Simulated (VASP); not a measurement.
Write the native input for VASP 6.6.1 that does the following.

```yaml
Task: single point
Functional: LDA
Potentials_or_basis: VASP PAW LDA potentials, release 64 (Cu, Pd)
Cutoff: 520 eV
k_mesh: 7 × 7 × 7
Occupations: fermi-dirac, width 0.15 eV
Spin: no spin polarisation
Dipole_correction: no
Further_INCAR_settings: ALGO = Normal; EDIFF = 1e-06; NBANDS = 18
```

The structure of CuPd (Skaergaardite) lies in POSCAR:

```
CuPd
1.0
    2.9293457018      0.0000000000      0.0000000000
    0.0000000000      2.9293457018      0.0000000000
    0.0000000000      0.0000000000      2.9293457018
Cu Pd
1 1
Direct
    0.0000000000      0.0000000000      0.0000000000
    0.5000000000      0.5000000000      0.5000000000
```

These files were run (other wordings do the same):

INCAR

```
SYSTEM = CuPd
  ALGO = Normal
  EDIFF = 1E-6
  ENCUT = 520
  ISIF = 2
  ISMEAR = -1
  LASPH = .TRUE.
  LCHARG = .TRUE.
  LELF = .TRUE.
  LREAL = .FALSE.
  LVHAR = .TRUE.
  LWAVE = .FALSE.
  NBANDS = 18
  NELM = 60
  PREC = Accurate
  SIGMA = 0.15
```

KPOINTS

```
k-points
0
G
  7 7 7
  0 0 0
```

Potentials or basis: VASP PAW LDA potentials, release 64 (Cu, Pd).

The run is started by

```console
$ cat potpaw_LDA.64/Cu/POTCAR potpaw_LDA.64/Pd/POTCAR > POTCAR
$ mpirun -np 1 vasp_std > vasp.out
```

It gave:

The pressure is 0.7 GPa.

It took 5.1 s on 1 thread of Intel(R) Xeon(R) Platinum 8488C (Sapphire Rapids), with other jobs on the host, peak memory 0.13 GiB.
